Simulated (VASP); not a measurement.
# Ba16O15 (a cell with a defect) (F+ centre in BaO) in VASP: single point with PBE

Aim: the single point of Ba16O15 (a cell with a defect) (F+ centre in BaO) with PBE.

Everything below comes from runs of VASP 6.6.1. Logs are shortened: lines on timing, memory, paths and dates and some standing lists are left out, and cuts for length are marked.

**1. The cell of the first run**

The cell holds a defect, 31 atoms: a = 9.653 Å, b = 9.653 Å, c = 9.653 Å, α = 109.47°, β = 109.47°, γ = 109.47°.

**2. Single point, PBE, collinear spin**

The input, INCAR:

```
SYSTEM = Ba16O15
PREC = Accurate
ENCUT = 520
EDIFF = 1E-6
ISMEAR = -1
SIGMA = 0.01
LREAL = Auto
LASPH = .TRUE.
NELM = 150
ALGO = Normal
ISIF = 2
LWAVE = .FALSE.
LCHARG = .FALSE.
ISPIN = 2
MAGMOM = 0 0 0 0 0 0.02 0.02 0 0 0.02 0 0.02 0 0 0.02 0.02 0 0 0 0 0 0 0 0 0 0 0 0 0 0 0
LORBIT = 11
NUPDOWN = 1.0
GGA = PE
NBANDS = 150
NELECT = 249.0
```

The input, KPOINTS:

```
regular mesh
0
G
  1 1 1
  0 0 0
```

The input, POSCAR:

```
Ba16O15
1.0
   -5.5733235000      5.5733235000      5.5733235000
    5.5733235000     -5.5733235000      5.5733235000
    5.5733235000      5.5733235000     -5.5733235000
Ba O
16 15
Direct
    0.0000000000      0.0000000000      0.0000000000
    0.0000000000      0.2500000000      0.7500000000
    0.0000000000      0.5000000000      0.5000000000
    0.0000000000      0.7500000000      0.2500000000
    0.2500000000      0.0000000000      0.7500000000
    0.2383864080      0.2383864080      0.5000000000
    0.2383864080      0.5000000000      0.2383864080
    0.2500000000      0.7500000000      0.0000000000
    0.5000000000      0.0000000000      0.5000000000
    0.5000000000      0.2383864080      0.2383864080
    0.5000000000      0.5000000000      0.0000000000
    0.5000000000      0.7616135920      0.7616135920
    0.7500000000      0.0000000000      0.2500000000
    0.7500000000      0.2500000000      0.0000000000
    0.7616135920      0.5000000000      0.7616135920
    0.7616135920      0.7616135920      0.5000000000
    0.0000000000      0.0000000000      0.5000000000
    0.0024662770      0.2512331390      0.2512331390
    0.0000000000      0.5000000000      0.0000000000
   -0.0024662770      0.7487668610      0.7487668610
    0.2512331390      0.0024662770      0.2512331390
    0.2512331390      0.2512331390      0.0024662770
    0.2512331390      0.5000000000      0.7487668610
    0.2512331390      0.7487668610      0.5000000000
    0.5000000000      0.0000000000      0.0000000000
    0.5000000000      0.2512331390      0.7487668610
    0.5000000000      0.7487668610      0.2512331390
    0.7487668610     -0.0024662770      0.7487668610
    0.7487668610      0.2512331390      0.5000000000
    0.7487668610      0.5000000000      0.2512331390
    0.7487668610      0.7487668610     -0.0024662770
```

Potentials or basis: VASP PAW PBE potentials, release 64 (Ba_sv, O).

The run is started by

```console
$ cat potpaw_PBE.64/Ba_sv/POTCAR potpaw_PBE.64/O/POTCAR > POTCAR
$ mpirun -np 1 vasp_gam > vasp.out
```

OUTCAR:

```text
SYSTEM = Ba16O15
   PREC = Accurate
   ENCUT = 520
   EDIFF = 1E-6
   ISMEAR = -1
   LREAL = Auto
   LASPH = .TRUE.
   NELM = 150
   ISIF = 2
   ISPIN = 2
   LORBIT = 11
   NUPDOWN = 1.0
   GGA = PE
   NELECT = 249.0

 ion  position               nearest neighbor table
   1  0.000  0.000  0.000-  18 2.79  20 2.79  21 2.79  28 2.79  22 2.79  31 2.79   2 3.94   4 3.94
                             5 3.94   8 3.94  13 3.94  14 3.94   6 3.94  16 3.94  10 3.94   7 3.94
   2  0.000  0.250  0.750-  17 2.79  19 2.79  28 2.80  22 2.80  23 2.80  29 2.80  16 3.85   7 3.85
                            15 3.85   6 3.85   8 3.94  11 3.94   9 3.94   5 3.94   1 3.94  14 3.94
   3  0.000  0.500  0.500-  18 2.79  20 2.79  23 2.79  24 2.79  29 2.79  30 2.79   5 3.94  13 3.94
                             2 3.94   8 3.94  14 3.94   4 3.94   7 3.94   6 3.94  15 3.94  16 3.94
   4  0.000  0.750  0.250-  17 2.79  19 2.79  21 2.80  31 2.80  30 2.80  24 2.80   6 3.85   7 3.85
                            15 3.85  16 3.85   9 3.94  14 3.94  11 3.94   1 3.94   3 3.94   8 3.94
   5  0.250  0.000  0.750-  17 2.79  25 2.79  20 2.80  22 2.80  24 2.80  26 2.80  16 3.85  10 3.85
                            12 3.85   6 3.85  14 3.94  11 3.94   3 3.94   2 3.94   1 3.94   8 3.94
   6  0.238  0.238  0.500-  17 2.66  23 2.78  26 2.78  18 2.78  21 2.78  13 3.85   4 3.85   2 3.85
                             5 3.85   3 3.94   9 3.94  11 3.94   1 3.94  12 4.12   7 4.12  15 4.12
   7  0.238  0.500  0.238-  19 2.66  27 2.78  24 2.78  22 2.78  18 2.78   4 3.85   8 3.85  14 3.85
                             2 3.85   3 3.94  11 3.94   9 3.94   1 3.94   6 4.12  12 4.12  16 4.12
   8  0.250  0.750  0.000-  19 2.79  25 2.79  21 2.80  20 2.80  23 2.80  27 2.80  12 3.85  15 3.85
                             7 3.85  10 3.85  13 3.94   2 3.94   5 3.94   1 3.94   9 3.94   4 3.94
   9  0.500  0.000  0.500-  21 2.79  28 2.79  26 2.79  27 2.79  24 2.79  29 2.79   2 3.94   4 3.94
[... 16 lines left out ...]
  18  0.002  0.251  0.251-   6 2.78   7 2.78   3 2.79   1 2.79  13 2.80  14 2.80
  19  0.000  0.500  0.000-   7 2.66  15 2.66   2 2.79   8 2.79  14 2.79   4 2.79
  20  0.998  0.749  0.749-  16 2.78  15 2.78   3 2.79   1 2.79   5 2.80   8 2.80
  21  0.251  0.002  0.251-   6 2.78  10 2.78   9 2.79   1 2.79   4 2.80   8 2.80
  22  0.251  0.251  0.002-   7 2.78  10 2.78  11 2.79   1 2.79   5 2.80   2 2.80
  23  0.251  0.500  0.749-  12 2.78   6 2.78  11 2.79   3 2.79   2 2.80   8 2.80
  24  0.251  0.749  0.500-   7 2.78  12 2.78   9 2.79   3 2.79   5 2.80   4 2.80
  25  0.500  0.000  0.000-  10 2.66  12 2.66   5 2.79   8 2.79  13 2.79  14 2.79
  26  0.500  0.251  0.749-  15 2.78   6 2.78  11 2.79   9 2.79  14 2.80   5 2.80
  27  0.500  0.749  0.251-   7 2.78  16 2.78  11 2.79   9 2.79  13 2.80   8 2.80
  28  0.749  0.998  0.749-  16 2.78  12 2.78   9 2.79   1 2.79   2 2.80  14 2.80
  29  0.749  0.251  0.500-  10 2.78  15 2.78   3 2.79   9 2.79  13 2.80   2 2.80
  30  0.749  0.500  0.251-  10 2.78  16 2.78  11 2.79   3 2.79  14 2.80   4 2.80
  31  0.749  0.749  0.998-  12 2.78  15 2.78  11 2.79   1 2.79  13 2.80   4 2.80

  LATTYP: Found a body centered cubic cell.
 ALAT       =    11.1466470000

  Lattice vectors:

 A1 = (  -5.5733235000,   5.5733235000,   5.5733235000)
 A2 = (   5.5733235000,  -5.5733235000,   5.5733235000)
 A3 = (   5.5733235000,   5.5733235000,  -5.5733235000)

Analysis of symmetry for initial positions (statically):
=====================================================================
[... 239 lines left out ...]
      6     -24.0735      1.00000
[... 128 lines left out ...]
    135       6.3943      0.00000
    136       6.3943      0.00000
 Fermi energy:         2.1907744381

 spin component 2

 k-point     1 :       0.0000    0.0000    0.0000
  band No.  band energies     occupation
      1     -24.2475      1.00000
      2     -24.0703      1.00000
      3     -24.0703      1.00000
      4     -24.0527      1.00000
      5     -24.0527      1.00000
      6     -24.0527      1.00000
[... 128 lines left out ...]
    135       6.4201      0.00000
    136       6.4201      0.00000
 [bands above 136 left out]

------------------------ aborting loop because EDIFF is reached ----------------------------------------

  FORCE on cell =-STRESS in cart. coord.  units (eV):
  Direction    XX          YY          ZZ          XY          YZ          ZX
  --------------------------------------------------------------------------------------
  -------------------------------------------------------------------------------------
  Total        8.0550737      8.0550737      8.0550737      0.0000000     -0.0000000     -0.0000000
  in kB       18.6370578     18.6370578     18.6370578      0.0000000     -0.0000000     -0.0000000
  external PRESSURE =      18.6370578 kB  Pullay stress =       0.0000000 kB

 VOLUME and BASIS-vectors are now :
 -----------------------------------------------------------------------------
  energy-cutoff  :      520.00
  volume of cell :      692.47
      direct lattice vectors                 reciprocal lattice vectors
    -5.573323500  5.573323500  5.573323500     0.000000000  0.089713077  0.089713077
     5.573323500 -5.573323500  5.573323500     0.089713077  0.000000000  0.089713077
     5.573323500  5.573323500 -5.573323500     0.089713077  0.089713077  0.000000000

 POSITION                                       TOTAL-FORCE (eV/Angst)
 -----------------------------------------------------------------------------------
      0.00000      0.00000      0.00000         0.000000     -0.000000     -0.000000
      5.57332      2.78666     -2.78666         0.000000     -0.000000     -0.000000
      5.57332      0.00000      0.00000         0.000000     -0.000000     -0.000000
      5.57332     -2.78666      2.78666        -0.000000     -0.000000     -0.000000
      2.78666      5.57332     -2.78666        -0.000000     -0.000000     -0.000000
      2.78666      2.78666     -0.12945         0.000000     -0.000000      0.062757
[... 23 lines left out ...]
      0.01375      2.78666      5.55958         0.007006     -0.000000     -0.007006
      5.55958      5.55958      2.78666        -0.007006     -0.007006      0.000000
 -----------------------------------------------------------------------------------
    total drift:                                0.000073      0.000073     -0.000109

  FREE ENERGIE OF THE ION-ELECTRON SYSTEM (eV)
  ---------------------------------------------------
  free  energy   TOTEN  =      -180.4772353217 eV

  energy  without entropy=     -180.4772353217  energy(sigma->0) =     -180.47723532

 total charge

# of ion       s       p       d       tot
------------------------------------------
    1        2.012   5.633   0.306   7.951
    2        2.012   5.633   0.302   7.947
    3        2.012   5.633   0.306   7.951
    4        2.012   5.633   0.302   7.947
    5        2.012   5.633   0.302   7.947
    6        2.019   5.613   0.327   7.960
[... 23 lines left out ...]
   30        1.554   3.381   0.000   4.935
   31        1.554   3.381   0.000   4.935
--------------------------------------------------
tot         55.555 140.751   4.998 201.304

 magnetization (x)

# of ion       s       p       d       tot
------------------------------------------
    1        0.001  -0.000   0.000   0.001
    2        0.001  -0.000   0.000   0.001
    3        0.001  -0.000   0.000   0.001
    4        0.001  -0.000   0.000   0.001
    5        0.001  -0.000   0.000   0.001
    6        0.009   0.006   0.021   0.035
[... 23 lines left out ...]
   30        0.000  -0.001   0.000  -0.000
   31        0.000  -0.001   0.000  -0.000
--------------------------------------------------
tot          0.073   0.004   0.125   0.202
```

It took 6.5 min on 1 thread of AMD EPYC 7R43 (Zen 3), shared host; peak memory 0.96 GiB.

What came out:

* Free energy: -180.4772 eV
* Largest force: 0.063 eV/Å
* Net moment: 1.00 μB per cell
* Site moments: Ba +0.00, +0.04; O -0.00 μB
* Valence electrons inside the program's atomic spheres: Ba 7.95, 7.96; O 4.95, 4.93

Forces in eV/Å, atoms in the order of the input:
```
Ba   0.000  0.000  0.000
Ba   0.000  0.000  0.000
Ba   0.000  0.000  0.000
Ba   0.000  0.000  0.000
Ba   0.000  0.000  0.000
Ba   0.000  0.000  0.063
Ba   0.000  0.063  0.000
Ba   0.000  0.000  0.000
Ba   0.000  0.000  0.000
Ba   0.063  0.000  0.000
Ba   0.000  0.000  0.000
Ba  -0.063  0.000  0.000
Ba   0.000  0.000  0.000
Ba   0.000  0.000  0.000
Ba   0.000 -0.063  0.000
Ba   0.000  0.000 -0.063
O    0.000  0.000  0.000
O    0.000  0.007  0.007
O    0.000  0.000  0.000
O    0.000 -0.007 -0.007
O    0.007  0.000  0.007
O    0.007  0.007  0.000
O   -0.007  0.000  0.007
O   -0.007  0.007  0.000
O    0.000  0.000  0.000
O    0.000 -0.007  0.007
O    0.000  0.007 -0.007
O   -0.007  0.000 -0.007
O    0.007 -0.007  0.000
O    0.007  0.000 -0.007
O   -0.007 -0.007  0.000
```

Caveat: the k points lie up to 0.80 Å⁻¹ apart; the cell carries a net charge on a neutralising background, which shifts energy and pressure; the cell is charged against a uniform background, so pressure and absolute levels hang on convention; the total moment is fixed, so each spin has its own Fermi level.
